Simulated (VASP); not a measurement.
# Absorption of Li3BrO from time-dependent hybrids, part 3 of 5

Wanted: excitation energies of Li3BrO by functional. The cell has space group Pm-3m, a computed entry that need not be the common form of this compound. The start is a computed cell from the Materials Project.

VASP 6.6.1, plane waves and PAW; the level of theory is named at each step.

So far, lowest excitation (eV): step 5 (casida equation on LDA) 4.24.

### 6. Dielectric constant

This step: LDA; plane waves and PAW (Br, O, Li_sv) (VASP 6.6.1).

Perturbation theory (LEPSILON) gives the dielectric tensor with local fields, and the Born charges. The dielectric constant will set the share of exact exchange; it needs a finer mesh and uses the standard data sets.

INCAR reads:

```
SYSTEM = Li3BrO
PREC = Accurate
ENCUT = 650
EDIFF = 1E-08
NELM = 100
ISMEAR = 0
SIGMA = 0.01
LREAL = .FALSE.
ALGO = Normal
GGA = CA
NBANDS = 17
LWAVE = .FALSE.
LCHARG = .FALSE.
KPAR = 4
LEPSILON = .TRUE.
```

POSCAR reads:

```
Li3BrO
1.0
    3.9486430000      0.0000000000      0.0000000000
    0.0000000000      3.9486430000      0.0000000000
    0.0000000000      0.0000000000      3.9486430000
Br O Li
1 1 3
Direct
    0.5000000000      0.5000000000      0.5000000000
    0.0000000000      0.0000000000      0.0000000000
    0.5000000000      0.0000000000      0.0000000000
    0.0000000000      0.0000000000      0.5000000000
    0.0000000000      0.5000000000      0.0000000000
```

KPOINTS reads:

```
Automatic mesh
0
Gamma
8 8 8
0 0 0
```

The projector-augmented-wave data sets are Br, O and Li_sv (PBE family, release 64).

The run is started by

```sh
$ mpirun -np 4 vasp_std
```

Log:

```text
[... set-up lines as in an earlier step ...]
 entering main loop
       N       E                     dE             d eps       ncg     rms          rms(c)
DAV:   1     0.133566119715E+03    0.13357E+03   -0.11610E+04  1190   0.154E+03
DAV:   2    -0.123333051094E+02   -0.14590E+03   -0.14138E+03  1439   0.330E+02
DAV:   3    -0.265342985670E+02   -0.14201E+02   -0.14141E+02  2285   0.754E+01
DAV:   4    -0.268385717281E+02   -0.30427E+00   -0.30387E+00  1573   0.135E+01
DAV:   5    -0.268487286141E+02   -0.10157E-01   -0.10153E-01  1893   0.177E+00    0.939E+00
DAV:   6    -0.232494189155E+02    0.35993E+01   -0.12474E+01  1270   0.226E+01    0.393E+00
DAV:   7    -0.231420749277E+02    0.10734E+00   -0.13201E+00  1608   0.602E+00    0.294E+00
DAV:   8    -0.230227896912E+02    0.11929E+00   -0.38670E-01  1259   0.410E+00    0.743E-01
DAV:   9    -0.230033030450E+02    0.19487E-01   -0.14360E-01  1556   0.200E+00    0.303E-01
DAV:  10    -0.230033127994E+02   -0.97544E-05   -0.13011E-02  1468   0.690E-01    0.120E-01
DAV:  11    -0.230032425709E+02    0.70228E-04   -0.91687E-04  1467   0.218E-01    0.275E-02
DAV:  12    -0.230032422167E+02    0.35424E-06   -0.10303E-04  1741   0.653E-02    0.991E-03
DAV:  13    -0.230032388358E+02    0.33809E-05   -0.26851E-05  1495   0.322E-02    0.380E-03
DAV:  14    -0.230032389343E+02   -0.98500E-07   -0.12685E-06  1491   0.781E-03    0.167E-03
DAV:  15    -0.230032388723E+02    0.61980E-07   -0.50071E-07  1559   0.411E-03    0.628E-04
DAV:  16    -0.230032388729E+02   -0.63983E-09   -0.33090E-08  1250   0.132E-03
   1 F= -.23003239E+02 E0= -.23003239E+02  d E =-.655558E-40
 Linear response reoptimize wavefunctions to high precision
DAV:   1    -0.230032388720E+02    0.95019E-09   -0.17670E-09   919   0.282E-04
DAV:   2    -0.230032388720E+02    0.00000E+00   -0.19982E-10   690   0.109E-04
 Linear response G [H, r] |phi>, progress :
  Direction:   1
       N       E                     dE             d eps       ncg     rms
RMM:   1    -0.565049628349E+02   -0.56505E+02    0.81546E+02  1579   0.322E+02
RMM:   2    -0.739894216979E+02   -0.17484E+02   -0.39780E+01  2451   0.399E+01
RMM:   3    -0.750683669903E+02   -0.10789E+01   -0.79063E+00  2833   0.131E+01
RMM:   4    -0.753404910041E+02   -0.27212E+00   -0.18439E+00  2921   0.577E+00
RMM:   5    -0.753981375323E+02   -0.57647E-01   -0.35822E-01  2980   0.207E+00
RMM:   6    -0.754067238627E+02   -0.85863E-02   -0.83926E-02  3039   0.908E-01
RMM:   7    -0.754088385779E+02   -0.21147E-02   -0.17260E-02  3020   0.393E-01
RMM:   8    -0.754093017016E+02   -0.46312E-03   -0.44635E-04  3033   0.184E-01
RMM:   9    -0.754094297989E+02   -0.12810E-03    0.48894E-03  3051   0.891E-02
RMM:  10    -0.754094803682E+02   -0.50569E-04    0.49657E-03  3072   0.473E-02
RMM:  11    -0.754094923874E+02   -0.12019E-04    0.15453E-03  2989   0.251E-02
RMM:  12    -0.754094970836E+02   -0.46962E-05    0.15605E-03  2887   0.143E-02
RMM:  13    -0.754094988854E+02   -0.18018E-05    0.38244E-04  2733   0.815E-03
RMM:  14    -0.754094994760E+02   -0.59059E-06    0.50329E-04  2642   0.491E-03
RMM:  15    -0.754094996906E+02   -0.21467E-06    0.21685E-04  2616   0.304E-03
RMM:  16    -0.754094996954E+02   -0.47652E-08    0.77879E-05  2570   0.198E-03
RMM:  17    -0.754094997337E+02   -0.38259E-07    0.77401E-05  2505   0.135E-03
RMM:  18    -0.754094997214E+02    0.12280E-07    0.50133E-05  2420   0.100E-03
RMM:  19    -0.754094997281E+02   -0.66752E-08    0.10291E-05  2358   0.789E-04
RMM:  20    -0.754094997450E+02   -0.16981E-07    0.16122E-05  2303   0.673E-04
RMM:  21    -0.754094997170E+02    0.28033E-07   -0.28574E-05  2241   0.606E-04
RMM:  22    -0.754094997112E+02    0.57789E-08    0.20739E-05  2137   0.567E-04
RMM:  23    -0.754094997163E+02   -0.50617E-08    0.62529E-05  2067   0.541E-04
RMM:  24    -0.754094997177E+02   -0.14519E-08    0.16782E-05  1977   0.531E-04
RMM:  25    -0.754094997331E+02   -0.15327E-07    0.29923E-05  1952   0.525E-04
 Linear response G [H, r] |phi>, progress :
  Direction:   2
       N       E                     dE             d eps       ncg     rms
RMM:   1    -0.553296819004E+02   -0.55330E+02    0.11502E+03  1517   0.364E+02
RMM:   2    -0.749186779255E+02   -0.19589E+02   -0.44353E+01  2484   0.421E+01
RMM:   3    -0.759439800764E+02   -0.10253E+01   -0.11379E+01  2850   0.146E+01
RMM:   4    -0.764134595876E+02   -0.46948E+00   -0.31375E+00  2966   0.646E+00
RMM:   5    -0.765087858283E+02   -0.95326E-01   -0.11436E+00  3010   0.250E+00
RMM:   6    -0.765203733682E+02   -0.11588E-01   -0.48136E-01  3047   0.131E+00
RMM:   7    -0.765258858407E+02   -0.55125E-02    0.15600E-01  3034   0.685E-01
RMM:   8    -0.765318291908E+02   -0.59434E-02   -0.56423E-01  3032   0.407E-01
RMM:   9    -0.765314073205E+02    0.42187E-03   -0.68771E-01  3065   0.248E-01
RMM:  10    -0.765308722914E+02    0.53503E-03   -0.45764E-01  3082   0.160E-01
RMM:  11    -0.765308377309E+02    0.34560E-04   -0.42169E-01  3029   0.104E-01
RMM:  12    -0.765307135512E+02    0.12418E-03   -0.29889E-01  2922   0.703E-02
RMM:  13    -0.765303125206E+02    0.40103E-03   -0.25505E-01  2757   0.480E-02
RMM:  14    -0.765302265259E+02    0.85995E-04   -0.19079E-01  2697   0.333E-02
RMM:  15    -0.765301287211E+02    0.97805E-04   -0.15113E-01  2647   0.235E-02
RMM:  16    -0.765300509781E+02    0.77743E-04   -0.11692E-01  2617   0.167E-02
RMM:  17    -0.765300326161E+02    0.18362E-04   -0.91483E-02  2558   0.121E-02
RMM:  18    -0.765300143338E+02    0.18282E-04   -0.70163E-02  2489   0.881E-03
RMM:  19    -0.765300249944E+02   -0.10661E-04   -0.54454E-02  2416   0.651E-03
RMM:  20    -0.765300244826E+02    0.51177E-06   -0.42124E-02  2362   0.485E-03
RMM:  21    -0.765300449085E+02   -0.20426E-04   -0.32161E-02  2316   0.366E-03
RMM:  22    -0.765300513961E+02   -0.64875E-05   -0.24972E-02  2240   0.280E-03
RMM:  23    -0.765300707282E+02   -0.19332E-04   -0.19062E-02  2140   0.217E-03
RMM:  24    -0.765300782128E+02   -0.74846E-05   -0.14728E-02  2087   0.171E-03
RMM:  25    -0.765300938089E+02   -0.15596E-04   -0.11237E-02  2028   0.137E-03
RMM:  26    -0.765301010580E+02   -0.72491E-05   -0.87087E-03  1991   0.112E-03
RMM:  27    -0.765301123540E+02   -0.11296E-04   -0.65817E-03  1969   0.936E-04
RMM:  28    -0.765301170300E+02   -0.46760E-05   -0.50810E-03  1933   0.797E-04
RMM:  29    -0.765301262873E+02   -0.92573E-05   -0.38543E-03  1920   0.692E-04
RMM:  30    -0.765301297830E+02   -0.34957E-05   -0.29824E-03  1925   0.615E-04
RMM:  31    -0.765301349341E+02   -0.51511E-05   -0.22710E-03  1924   0.556E-04
RMM:  32    -0.765301371483E+02   -0.22142E-05   -0.17234E-03  1898   0.511E-04
[...]
RMM:  17    -0.625983022283E+00    0.16170E-08   -0.60567E-07  1575   0.105E-04
RMM:  18    -0.625983022398E+00   -0.11505E-09   -0.10142E-06  1505   0.814E-05
RMM:  19    -0.625983022054E+00    0.34404E-09   -0.26174E-07  1426   0.694E-05
RMM:  20    -0.625983022094E+00   -0.39269E-10   -0.21743E-07  1386   0.621E-05
RMM:  21    -0.625983022109E+00   -0.15067E-10   -0.21897E-08  1328   0.578E-05
 change of polarisation eV/A/(eV/A) component  3 :     0.023     0.203     1.252
 dielectric tensor                  component  3 :     0.068     0.596     4.680
 Linear response to external field, progress :
  Direction:   1
       N       E                     dE             d eps       ncg     rms          rms(c)
RMM:   1    -0.470823346018E+00   -0.47082E+00   -0.18478E+00  5348   0.415E+00
RMM:   2    -0.499212668705E+00   -0.28389E-01   -0.80861E-02  5475   0.127E+00    0.132E+00
RMM:   3    -0.473688310024E+00    0.25524E-01   -0.51074E-02  5198   0.102E+00    0.690E-01
RMM:   4    -0.487346031506E+00   -0.13658E-01   -0.31300E-02  5279   0.832E-01    0.156E-01
RMM:   5    -0.497327053312E+00   -0.99810E-02   -0.68867E-03  5700   0.373E-01    0.203E-02
RMM:   6    -0.498131616577E+00   -0.80456E-03   -0.23129E-03  5917   0.151E-01    0.103E-02
RMM:   7    -0.498475978686E+00   -0.34436E-03   -0.74922E-04  6027   0.731E-02    0.760E-03
RMM:   8    -0.498483790055E+00   -0.78114E-05   -0.30315E-04  5978   0.384E-02    0.254E-03
RMM:   9    -0.498505155121E+00   -0.21365E-04   -0.16899E-04  6245   0.208E-02    0.142E-03
RMM:  10    -0.498526957010E+00   -0.21802E-04   -0.16583E-04  6128   0.118E-02    0.627E-04
RMM:  11    -0.498532890162E+00   -0.59332E-05   -0.14074E-04  6432   0.660E-03    0.410E-04
RMM:  12    -0.498534828383E+00   -0.19382E-05   -0.53432E-05  6167   0.361E-03    0.563E-04
RMM:  13    -0.498532240080E+00    0.25883E-05   -0.35416E-05  5632   0.221E-03    0.388E-04
RMM:  14    -0.498534063860E+00   -0.18238E-05   -0.12752E-05  5760   0.138E-03    0.405E-04
RMM:  15    -0.498535173006E+00   -0.11091E-05   -0.11989E-05  5343   0.799E-04    0.360E-04
RMM:  16    -0.498536127539E+00   -0.95453E-06   -0.41700E-06  5250   0.564E-04    0.333E-04
RMM:  17    -0.498537161898E+00   -0.10344E-05   -0.43617E-06  5244   0.391E-04    0.271E-04
RMM:  18    -0.498537183020E+00   -0.21122E-07   -0.14233E-06  4153   0.219E-04    0.263E-04
RMM:  19    -0.498538849088E+00   -0.16661E-05   -0.14806E-06  5063   0.233E-04    0.195E-04
RMM:  20    -0.498539177313E+00   -0.32823E-06   -0.67182E-07  4830   0.156E-04    0.143E-04
RMM:  21    -0.498539467274E+00   -0.28996E-06   -0.52601E-07  4739   0.129E-04    0.834E-05
RMM:  22    -0.498540266064E+00   -0.79879E-06   -0.25673E-07  4902   0.136E-04    0.220E-05
RMM:  23    -0.498540190051E+00    0.76013E-07   -0.20346E-07  3217   0.618E-05    0.128E-05
RMM:  24    -0.498540062630E+00    0.12742E-06   -0.70409E-08  2834   0.544E-05    0.800E-06
 change of polarisation eV/A/(eV/A) component  1 :     0.919    -0.007     0.087
 dielectric tensor                  component  1 :     3.700    -0.020     0.257
 Linear response to external field, progress :
  Direction:   2
       N       E                     dE             d eps       ncg     rms          rms(c)
RMM:   1    -0.470804953302E+00   -0.47080E+00   -0.18476E+00  5350   0.415E+00
RMM:   2    -0.499205184022E+00   -0.28400E-01   -0.80761E-02  5471   0.127E+00    0.132E+00
RMM:   3    -0.473679734317E+00    0.25525E-01   -0.50912E-02  5192   0.101E+00    0.691E-01
RMM:   4    -0.487353167031E+00   -0.13673E-01   -0.31306E-02  5275   0.832E-01    0.156E-01
RMM:   5    -0.497316584775E+00   -0.99634E-02   -0.68801E-03  5698   0.372E-01    0.203E-02
RMM:   6    -0.498131002424E+00   -0.81442E-03   -0.23125E-03  5906   0.151E-01    0.104E-02
RMM:   7    -0.498469881482E+00   -0.33888E-03   -0.74687E-04  6025   0.732E-02    0.764E-03
RMM:   8    -0.498491474364E+00   -0.21593E-04   -0.33451E-04  6014   0.379E-02    0.247E-03
RMM:   9    -0.498505168210E+00   -0.13694E-04   -0.25206E-04  6249   0.205E-02    0.135E-03
RMM:  10    -0.498527234046E+00   -0.22066E-04   -0.21103E-04  6089   0.115E-02    0.574E-04
RMM:  11    -0.498533624682E+00   -0.63906E-05   -0.16568E-04  6420   0.657E-03    0.374E-04
RMM:  12    -0.498535139324E+00   -0.15146E-05   -0.62069E-05  6213   0.363E-03    0.537E-04
RMM:  13    -0.498533273374E+00    0.18659E-05   -0.49551E-05  5754   0.226E-03    0.351E-04
RMM:  14    -0.498535838778E+00   -0.25654E-05   -0.17879E-05  5799   0.141E-03    0.317E-04
RMM:  15    -0.498536816475E+00   -0.97770E-06   -0.15841E-05  5218   0.803E-04    0.271E-04
RMM:  16    -0.498538009884E+00   -0.11934E-05   -0.52958E-06  5281   0.568E-04    0.230E-04
RMM:  17    -0.498538459234E+00   -0.44935E-06   -0.50766E-06  5158   0.362E-04    0.189E-04
RMM:  18    -0.498538348130E+00    0.11110E-06   -0.18546E-06  3906   0.217E-04    0.184E-04
RMM:  19    -0.498539618548E+00   -0.12704E-05   -0.17184E-06  5071   0.242E-04    0.111E-04
RMM:  20    -0.498539651983E+00   -0.33435E-07   -0.86259E-07  4801   0.168E-04    0.495E-05
RMM:  21    -0.498539876990E+00   -0.22501E-06   -0.64948E-07  3846   0.101E-04    0.245E-05
RMM:  22    -0.498540101028E+00   -0.22404E-06   -0.34259E-07  3323   0.802E-05    0.159E-05
RMM:  23    -0.498539853400E+00    0.24763E-06   -0.21844E-07  3080   0.647E-05    0.497E-06
 change of polarisation eV/A/(eV/A) component  2 :    -0.007     0.919     0.088
 dielectric tensor                  component  2 :    -0.021     3.700     0.257
 Linear response to external field, progress :
  Direction:   3
       N       E                     dE             d eps       ncg     rms          rms(c)
RMM:   1    -0.470901794640E+00   -0.47090E+00   -0.18486E+00  5350   0.415E+00
RMM:   2    -0.499232573979E+00   -0.28331E-01   -0.81157E-02  5472   0.127E+00    0.132E+00
RMM:   3    -0.473700753511E+00    0.25532E-01   -0.51098E-02  5199   0.102E+00    0.691E-01
RMM:   4    -0.487352343263E+00   -0.13652E-01   -0.31298E-02  5277   0.832E-01    0.156E-01
RMM:   5    -0.497323771887E+00   -0.99714E-02   -0.68614E-03  5696   0.372E-01    0.203E-02
RMM:   6    -0.498132098592E+00   -0.80833E-03   -0.23023E-03  5914   0.151E-01    0.103E-02
RMM:   7    -0.498476334777E+00   -0.34424E-03   -0.74593E-04  6023   0.729E-02    0.766E-03
RMM:   8    -0.498483696100E+00   -0.73613E-05   -0.30627E-04  5982   0.384E-02    0.250E-03
RMM:   9    -0.498504953381E+00   -0.21257E-04   -0.23725E-04  6242   0.208E-02    0.143E-03
RMM:  10    -0.498526495317E+00   -0.21542E-04   -0.17993E-04  6128   0.117E-02    0.645E-04
RMM:  11    -0.498532631261E+00   -0.61359E-05   -0.15278E-04  6461   0.658E-03    0.431E-04
RMM:  12    -0.498534354076E+00   -0.17228E-05   -0.58360E-05  6198   0.362E-03    0.594E-04
RMM:  13    -0.498533541200E+00    0.81288E-06   -0.39767E-05  5742   0.231E-03    0.337E-04
RMM:  14    -0.498536067085E+00   -0.25259E-05   -0.15710E-05  5834   0.138E-03    0.346E-04
RMM:  15    -0.498536920639E+00   -0.85355E-06   -0.14236E-05  5218   0.787E-04    0.294E-04
RMM:  16    -0.498537860571E+00   -0.93993E-06   -0.47111E-06  5237   0.559E-04    0.266E-04
RMM:  17    -0.498538427180E+00   -0.56661E-06   -0.46701E-06  5118   0.360E-04    0.221E-04
RMM:  18    -0.498538310446E+00    0.11673E-06   -0.15691E-06  3889   0.212E-04    0.217E-04
RMM:  19    -0.498539368678E+00   -0.10582E-05   -0.15089E-06  5070   0.233E-04    0.154E-04
RMM:  20    -0.498539890607E+00   -0.52193E-06   -0.61257E-07  4784   0.159E-04    0.951E-05
RMM:  21    -0.498540140852E+00   -0.25025E-06   -0.52615E-07  4611   0.123E-04    0.447E-05
RMM:  22    -0.498540412012E+00   -0.27116E-06   -0.17840E-07  3691   0.828E-05    0.268E-05
RMM:  23    -0.498540255058E+00    0.15695E-06   -0.12147E-07  3009   0.631E-05    0.138E-05
RMM:  24    -0.498539859793E+00    0.39526E-06   -0.76063E-09  2931   0.593E-05    0.103E-05
RMM:  25    -0.498540091789E+00   -0.23200E-06    0.19250E-08  3091   0.587E-05    0.469E-06
 change of polarisation eV/A/(eV/A) component  3 :     0.039     0.042     0.919
 dielectric tensor                  component  3 :     0.114     0.122     3.700
 Born effective charges drift removed
```

It took 3 min on 4 MPI ranks of Intel Xeon 6975P-C (Granite Rapids), shared host; peak memory 1.8 GiB; 9.6 min of CPU time.

From OUTCAR (step 6):

```text
   k-points           NKPTS =     35   k-points in BZ     NKDIM =     35   number of bands    NBANDS=     17

   NELECT =      22.0000    total number of electrons

  Total       -1.2545272     -1.2545272     -1.2545272      0.0000000      0.0000000     -0.0000000
  in kB      -32.6472845    -32.6472845    -32.6472845      0.0000000      0.0000000     -0.0000000
  external PRESSURE =     -32.6472845 kB  Pullay stress =       0.0000000 kB

 MACROSCOPIC STATIC DIELECTRIC TENSOR (including local field effects in DFT)
 ------------------------------------------------------
           3.700202    -0.000000     0.000000
          -0.000000     3.700202     0.000000
          -0.000000    -0.000000     3.700202
 ------------------------------------------------------

 PIEZOELECTRIC TENSOR (including local field effects)  for field in x, y, z        (C/m^2)
          XX          YY          ZZ          XY          YZ          ZX
  --------------------------------------------------------------------------------
  x     0.00000     0.00000     0.00000     0.00000     0.00000     0.00000
  y     0.00000     0.00000     0.00000     0.00000     0.00000     0.00000
  z     0.00000     0.00000     0.00000     0.00000     0.00000     0.00000

 BORN EFFECTIVE CHARGES (including local field effects) (in |e|, cummulative output)
 ---------------------------------------------------------------------------------
 ion    1
    1    -1.22392    -0.00000    -0.00000
    2     0.00000    -1.22392    -0.00000
    3    -0.00000     0.00000    -1.22392
 ion    2
    1    -2.18735    -0.00000     0.00000
    2    -0.00000    -2.18735     0.00000
    3    -0.00000    -0.00000    -2.18735
 ion    3
    1     0.98741     0.00000     0.00000
    2    -0.00000     1.21193    -0.00000
    3    -0.00000    -0.00000     1.21193
 ion    4
    1     1.21193    -0.00000    -0.00000
    2    -0.00000     1.21193    -0.00000
    3     0.00000     0.00000     0.98741
 ion    5
    1     1.21193    -0.00000    -0.00000
    2     0.00000     0.98741    -0.00000
    3    -0.00000    -0.00000     1.21193

[... 7 parts as in an earlier step ...]

[... 4 further parts left out ...]
```

Energies printed during the response cycles are not total energies of the cell.

This step gave:

| Item | Value |
| --- | --- |
| Fermi energy | 1.840 eV |
| pressure | -3.265 GPa |
| gap on the k-mesh | 4.236 eV |
| least direct gap on the k-mesh | 4.236 eV |

Electronic dielectric tensor with local fields:

```
3.70 0.00 0.00
0.00 3.70 0.00
0.00 0.00 3.70
```

Born effective charge (e), principal values of the symmetric part by kind of site:

| atom | atoms with these values | low | middle | high | mean |
| --- | --- | --- | --- | --- | --- |
| Br1 | 1 | -1.22 | -1.22 | -1.22 | -1.22 |
| O2 | 1 | -2.19 | -2.19 | -2.19 | -2.19 |
| Li3 | 3 | 0.99 | 1.21 | 1.21 | 1.14 |

In full for Br1:

```
-1.22  0.00  0.00
 0.00 -1.22  0.00
 0.00  0.00 -1.22
```

The mean electronic (clamped-ion) dielectric constant is 3.70.

### 7. Orbitals for ground state at PBE-EpsX

A hybrid converges faster from good orbitals, so a cheap LDA run writes WAVECAR first.

INCAR reads:

```
SYSTEM = Li3BrO
PREC = Accurate
ENCUT = 530
EDIFF = 1E-05
NELM = 100
ISMEAR = 0
SIGMA = 0.01
LREAL = .FALSE.
ALGO = Normal
GGA = CA
NBANDS = 17
LORBIT = 11
LWAVE = .TRUE.
LCHARG = .FALSE.
KPAR = 4
```

POSCAR is that of step 6.

KPOINTS reads:

```
Automatic mesh
0
Gamma
4 4 4
0 0 0
```

The run is started by

```sh
$ mpirun -np 4 vasp_std
```

Log:

```text
[... set-up lines as in an earlier step ...]
 entering main loop
       N       E                     dE             d eps       ncg     rms          rms(c)
[... 12 cycles as in an earlier step ...]
DAV:  13    -0.230008869790E+02    0.62405E-05   -0.48042E-05   356   0.395E-02
   1 F= -.23000887E+02 E0= -.23000887E+02  d E =-.669490E-38
 writing wavefunctions
```

Elapsed: 3.2 s, on 4 MPI ranks; peak memory 0.56 GiB.

Parts of OUTCAR (step 7):

```text
   NELECT =      22.0000    total number of electrons

 E-fermi :   1.8401

 k-point     1 :       0.0000    0.0000    0.0000
  band No.  band energies     occupation
    ...
      7      -1.2200      2.00000
      8      -1.2200      2.00000
      9       1.3348      2.00000
     10       1.3348      2.00000
     11       1.3348      2.00000
     12       6.2353      0.00000
     13       7.8643      0.00000
     14       7.8643      0.00000
     15      13.1376      0.00000
     16      13.1376      0.00000
    ...

  Total       -1.1797162     -1.1797162     -1.1797162      0.0000000      0.0000000      0.0000000
  in kB      -30.7004347    -30.7004347    -30.7004347      0.0000000      0.0000000      0.0000000
  external PRESSURE =     -30.7004347 kB  Pullay stress =       0.0000000 kB

  FREE ENERGIE OF THE ION-ELECTRON SYSTEM (eV)
  ---------------------------------------------------
  free  energy   TOTEN  =       -23.0008869790 eV

  energy  without entropy=      -23.0008869790  energy(sigma->0) =      -23.00088698

[... 9 parts as in an earlier step ...]

[... 9 further parts left out ...]
```

Numbers from this step:

```yaml
pressure: -3.070 GPa
gap_on_the_k_mesh: 4.235 eV
least_direct_gap_on_the_k_mesh: 4.235 eV
```

The run ends at a pressure of -3.07 GPa.

[end of part 3 of 5]

[Lines on the potential files, build, host, timing and source positions are cut from VASP's logs without a mark.]

[Logs are printed without paths, hosts, clocks, repeated set-up lines and the standing remarks that a program may print on its own settings, such as how far it seeks lower states.]

[Hosts, paths, dates, database ids (printed as entryN), source tags and the programs' standing remarks are cut or masked in the printed files.]

[Pressures printed for these runs are not shown converged in the cutoff: they can be off by several GPa and have the wrong sign.]

[In band tables of VASP the shares of atoms and orbitals are scaled to a sum of 1 inside the atoms' spheres.]
